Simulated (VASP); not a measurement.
# OsRu (P-6m2) in VASP: single point with r2SCAN

Aim: the single point of OsRu with r2SCAN.

Program: VASP 6.6.1. These are calculated values, not measurements. Logs are shortened: lines on timing, memory, paths and dates and some standing lists are left out, and cuts for length are marked.

## 1. The cell of the first run

The structure is hexagonal, space group P-6m2 (No. 187). Conventional cell: a = 2.727 Å, b = 2.727 Å, c = 4.300 Å, α = 90.00°, β = 90.00°, γ = 120.00°. Ru (site symmetry -6m2) has 6 Os at 2.66 Å and 6 Ru at 2.73 Å within 3.5 Å. Os (site symmetry -6m2) has 6 Ru at 2.66 Å and 6 Os at 2.73 Å within 3.5 Å.

## 2. Single point, r2SCAN

POSCAR reads:

```
OsRu
1.0
    2.7270100000      0.0000000000      0.0000000000
   -1.3635100000      2.3616600000      0.0000000000
    0.0000000000      0.0000000000      4.3003200000
Ru Os
1 1
Direct
    0.3333333333      0.6666666667      0.0000000000
    0.6666666667      0.3333333333      0.5000000000
```

INCAR.step1 reads:

```
SYSTEM = OsRu
PREC = Accurate
ENCUT = 660
ISMEAR = 0
SIGMA = 0.15
LREAL = .FALSE.
LASPH = .TRUE.
NELM = 120
NBANDS = 18
GGA = PE
ALGO = Normal
EDIFF = 1E-5
LWAVE = .TRUE.
LCHARG = .FALSE.
GGA_COMPAT = .FALSE.
```

INCAR.step2 reads:

```
SYSTEM = OsRu
PREC = Accurate
ENCUT = 660
EDIFF = 1E-6
ISMEAR = 0
SIGMA = 0.15
LREAL = .FALSE.
LASPH = .TRUE.
NELM = 120
ALGO = Normal
ISIF = 2
LWAVE = .FALSE.
LCHARG = .FALSE.
METAGGA = R2SCAN
LMIXTAU = .TRUE.
NBANDS = 18
ISTART = 1
GGA_COMPAT = .FALSE.
```

KPOINTS reads:

```
regular mesh
0
G
  9 9 5
  0 0 0
```

Potentials or basis: VASP PAW PBE potentials, release 64 (Ru_pv, Os).

Launch:

```
$ cat potpaw_PBE.64/Ru_pv/POTCAR potpaw_PBE.64/Os/POTCAR > POTCAR
$ cp INCAR.step1 INCAR
$ mpirun -np 1 vasp_std > vasp.out
$ cp INCAR.step2 INCAR
$ mpirun -np 1 vasp_std > vasp.out
```

OUTCAR:

```text
SYSTEM = OsRu
   PREC = Accurate
   ENCUT = 660
   EDIFF = 1E-6
   ISMEAR = 0
   LREAL = .FALSE.
   LASPH = .TRUE.
   NELM = 120
   ISIF = 2
   METAGGA = R2SCAN
   ISTART = 1

 ion  position               nearest neighbor table
   1  0.333  0.667  0.000-   2 2.66   2 2.66   2 2.66   2 2.66   2 2.66   2 2.66
   2  0.667  0.333  0.500-   1 2.66   1 2.66   1 2.66   1 2.66   1 2.66   1 2.66

  LATTYP: Found a hexagonal cell.
 ALAT       =     2.7270100000
 C/A-ratio  =     1.5769359115

  Lattice vectors:

 A1 = (   2.7270100000,   0.0000000000,   0.0000000000)
 A2 = (  -1.3635100000,   2.3616600000,   0.0000000000)
 A3 = (   0.0000000000,   0.0000000000,   4.3003200000)

Analysis of symmetry for initial positions (statically):
=====================================================================
 Subroutine PRICEL returns:
 Original cell was already a primitive cell.

 Routine SETGRP: Setting up the symmetry group for a
 hexagonal supercell.

 Subroutine GETGRP returns: Found 12 space group operations
 (whereof 12 operations were pure point group operations)
 out of a pool of 24 trial point group operations.

The static configuration has the point symmetry D_3h.

Analysis of symmetry for dynamics (positions and initial velocities):
=====================================================================
 Subroutine PRICEL returns:
 Original cell was already a primitive cell.

 Routine SETGRP: Setting up the symmetry group for a
 hexagonal supercell.

 Subroutine GETGRP returns: Found 12 space group operations
 (whereof 12 operations were pure point group operations)
 out of a pool of 24 trial point group operations.

The dynamic configuration has the point symmetry D_3h.

 Subroutine INISYM returns: Found 12 space group operations
 (whereof 12 operations are pure point group operations),
 and found     1 'primitive' translations

----------------------------------------------------------------------------------------

                                     Primitive cell

  volume of cell :      27.6952

  direct lattice vectors                    reciprocal lattice vectors
     2.727010000  0.000000000  0.000000000     0.366701992  0.211716265  0.000000000
    -1.363510000  2.361660000  0.000000000     0.000000000  0.423430977  0.000000000
     0.000000000  0.000000000  4.300320000     0.000000000  0.000000000  0.232540834

  length of vectors
     2.727010000  2.727012555  4.300320000     0.423431373  0.423430977  0.232540834

[... 79 lines left out ...]
   NELM   =    120;   NELMIN=  2; NELMDL=  0     # of ELM steps
   EDIFF  = 0.1E-05   stopping-criterion for ELM
   LREAL  =      F    real-space projection
   EDIFFG = 0.1E-04   stopping-criterion for IOM
   NSW    =      0    number of steps for IOM
   IBRION =     -1    ionic relax: 0-MD 1-quasi-New 2-CG
   NFREE  =      0    steps in history (QN), initial steepest desc. (CG)
   ISIF   =      2    stress and relaxation
   ISYM   =      2    0-nonsym 1-usesym 2-fastsym
   POTIM  = 0.5000    time-step for ionic-motion
   TEBEG  =    0.0;   TEEND  =   0.0 temperature during run
   PSTRESS=    0.0 pullay stress
   NELECT =      22.0000    total number of electrons
   NUPDOWN=      -1.0000    fix difference up-down
   EMIN   =  10.00;   EMAX   =-10.00  energy-range for DOS
   EFERMI =   0.00;   METHOD = LEGACY
   ISMEAR =     0;   SIGMA  =   0.15  broadening in eV -4-tet -1-fermi 0-gaus
   EFERMI_NEDOS =   21; number of points for ismear=-14 and -15
   IALGO  =     38    algorithm
   IMIX   =      4    mixing-type and parameters
     AMIX     =   0.40;   BMIX     =  1.00
     AMIX_MAG =   1.60;   BMIX_MAG =  1.00
  volume/ion in A,a.u.               =      13.85        93.45
  Fermi-wavevector in a.u.,A,eV,Ry     =   1.516168  2.865143 31.276617  2.298767
  Thomas-Fermi vector in A             =   2.625594
   LORBIT       =      0    0 simple, 1 ext, 2 COOP (PROOUT), +10 PAW based schemes
   METAGGA = R2SCAN    functional components
   LHFCALC =     F    Hartree Fock is set to
   AEXX    =    0.0000 exact exchange contribution
   IVDW    =     0    specifies the selected vdW correction
   LEPSILON=     F    determine dielectric tensor
   LRPA    =     F    only Hartree local field effects (RPA)
 non-spin polarized calculation
 Gauss-broadening in eV      SIGMA  =   0.15
  energy-cutoff  :      660.00
  volume of cell :       27.70
 maximum number of plane-waves:      1087
 NGX is ok and might be reduce to    24
   NGX = 11   NGY = 11   NGZ = 19

 number of electron      21.9999992 magnetization

 Free energy of the ion-electron system (eV)
  ---------------------------------------------------
  ext. energy  EPLUGINS =         0.00000000
  ---------------------------------------------------
  free energy    TOTEN  =       -78.48656175 eV

  energy without entropy =      -78.47011344  energy(sigma->0) =      -78.47833760

 E-fermi :  10.9668     XC(G=0): -15.3714

 val. band max:       10.9509544912   @ k =   0.1111   0.0000   0.4000
 cond. band min:      11.0097465904   @ k =   0.1111   0.1111   0.4000
 fundamental gap:      0.0587920992
 Fermi energy:        10.9667864064

 k-point     1 :       0.0000    0.0000    0.0000
  band No.  band energies     occupation
      1     -33.6926      2.00000
      2     -33.2109      2.00000
      3     -33.2109      2.00000
      4       0.7298      2.00000
      5       3.8209      2.00000
      6       7.9505      2.00000
[... 481 lines left out ...]
      5       5.6487      2.00000
      6       5.7135      2.00000
[... 10 lines left out ...]
     17      19.3544      0.00000
     18      23.5701      0.00000

 [... further k-points ...]

------------------------ aborting loop because EDIFF is reached ----------------------------------------

  FORCE on cell =-STRESS in cart. coord.  units (eV):
  Direction    XX          YY          ZZ          XY          YZ          ZX
  --------------------------------------------------------------------------------------
  -------------------------------------------------------------------------------------
  Total       -0.3256534     -0.3256535     -0.0639721      0.0000007      0.0000000      0.0000000
  in kB      -18.8391533    -18.8391544     -3.7008083      0.0000399      0.0000000      0.0000000
  external PRESSURE =     -13.7930387 kB  Pullay stress =       0.0000000 kB

 VOLUME and BASIS-vectors are now :
 -----------------------------------------------------------------------------
  energy-cutoff  :      660.00
  volume of cell :       27.70
      direct lattice vectors                 reciprocal lattice vectors
     2.727010000  0.000000000  0.000000000     0.366701992  0.211716265  0.000000000
    -1.363510000  2.361660000  0.000000000     0.000000000  0.423430977  0.000000000
     0.000000000  0.000000000  4.300320000     0.000000000  0.000000000  0.232540834

 POSITION                                       TOTAL-FORCE (eV/Angst)
 -----------------------------------------------------------------------------------
     -0.00000      1.57444      0.00000        -0.000000      0.000000      0.000000
      1.36350      0.78722      2.15016         0.000000     -0.000000      0.000000
 -----------------------------------------------------------------------------------
    total drift:                                0.000027      0.000000     -0.000000

  FREE ENERGIE OF THE ION-ELECTRON SYSTEM (eV)
  ---------------------------------------------------
  free  energy   TOTEN  =       -78.4865617538 eV

  energy  without entropy=      -78.4701134418  energy(sigma->0) =      -78.47833760
```

OUTCAR.step1:

```text
SYSTEM = OsRu
   PREC = Accurate
   ENCUT = 660
   ISMEAR = 0
   LREAL = .FALSE.
   LASPH = .TRUE.
[... 727 lines left out ...]
     -0.00000      1.57444      0.00000        -0.000000      0.000000      0.000000
      1.36350      0.78722      2.15016         0.000000     -0.000000      0.000000
 -----------------------------------------------------------------------------------
    total drift:                                0.000028      0.000000     -0.000000

  FREE ENERGIE OF THE ION-ELECTRON SYSTEM (eV)
  ---------------------------------------------------
  free  energy   TOTEN  =       -20.5368422506 eV

  energy  without entropy=      -20.5198610460  energy(sigma->0) =      -20.52835165
```

Run time: 70 s. Hardware: 1 thread of Intel Xeon (Emerald Rapids), shared host; peak memory 0.18 GiB.

What came out:

| Quantity | Value |
| --- | --- |
| Free energy | -78.4866 eV |
| Pressure | -1.4 GPa |
| Band gap on the k mesh | zero (bands 11 and 12 overlap by 3.23 eV) |

Stress tensor (GPa, compression positive):
```
-1.88  0.00  0.00
 0.00 -1.88  0.00
 0.00  0.00 -0.37
```

Caveat: an empty level that is flat over the whole mesh can mark a ghost state of the potentials, or a narrow d or f band; the PAW data sets were made with another functional, which shifts forces and pressure a little; spin-orbit coupling is left out, which moves the levels of the heavy elements.

The gap in the log of VASP goes by the Fermi energy; the results here count the filled bands.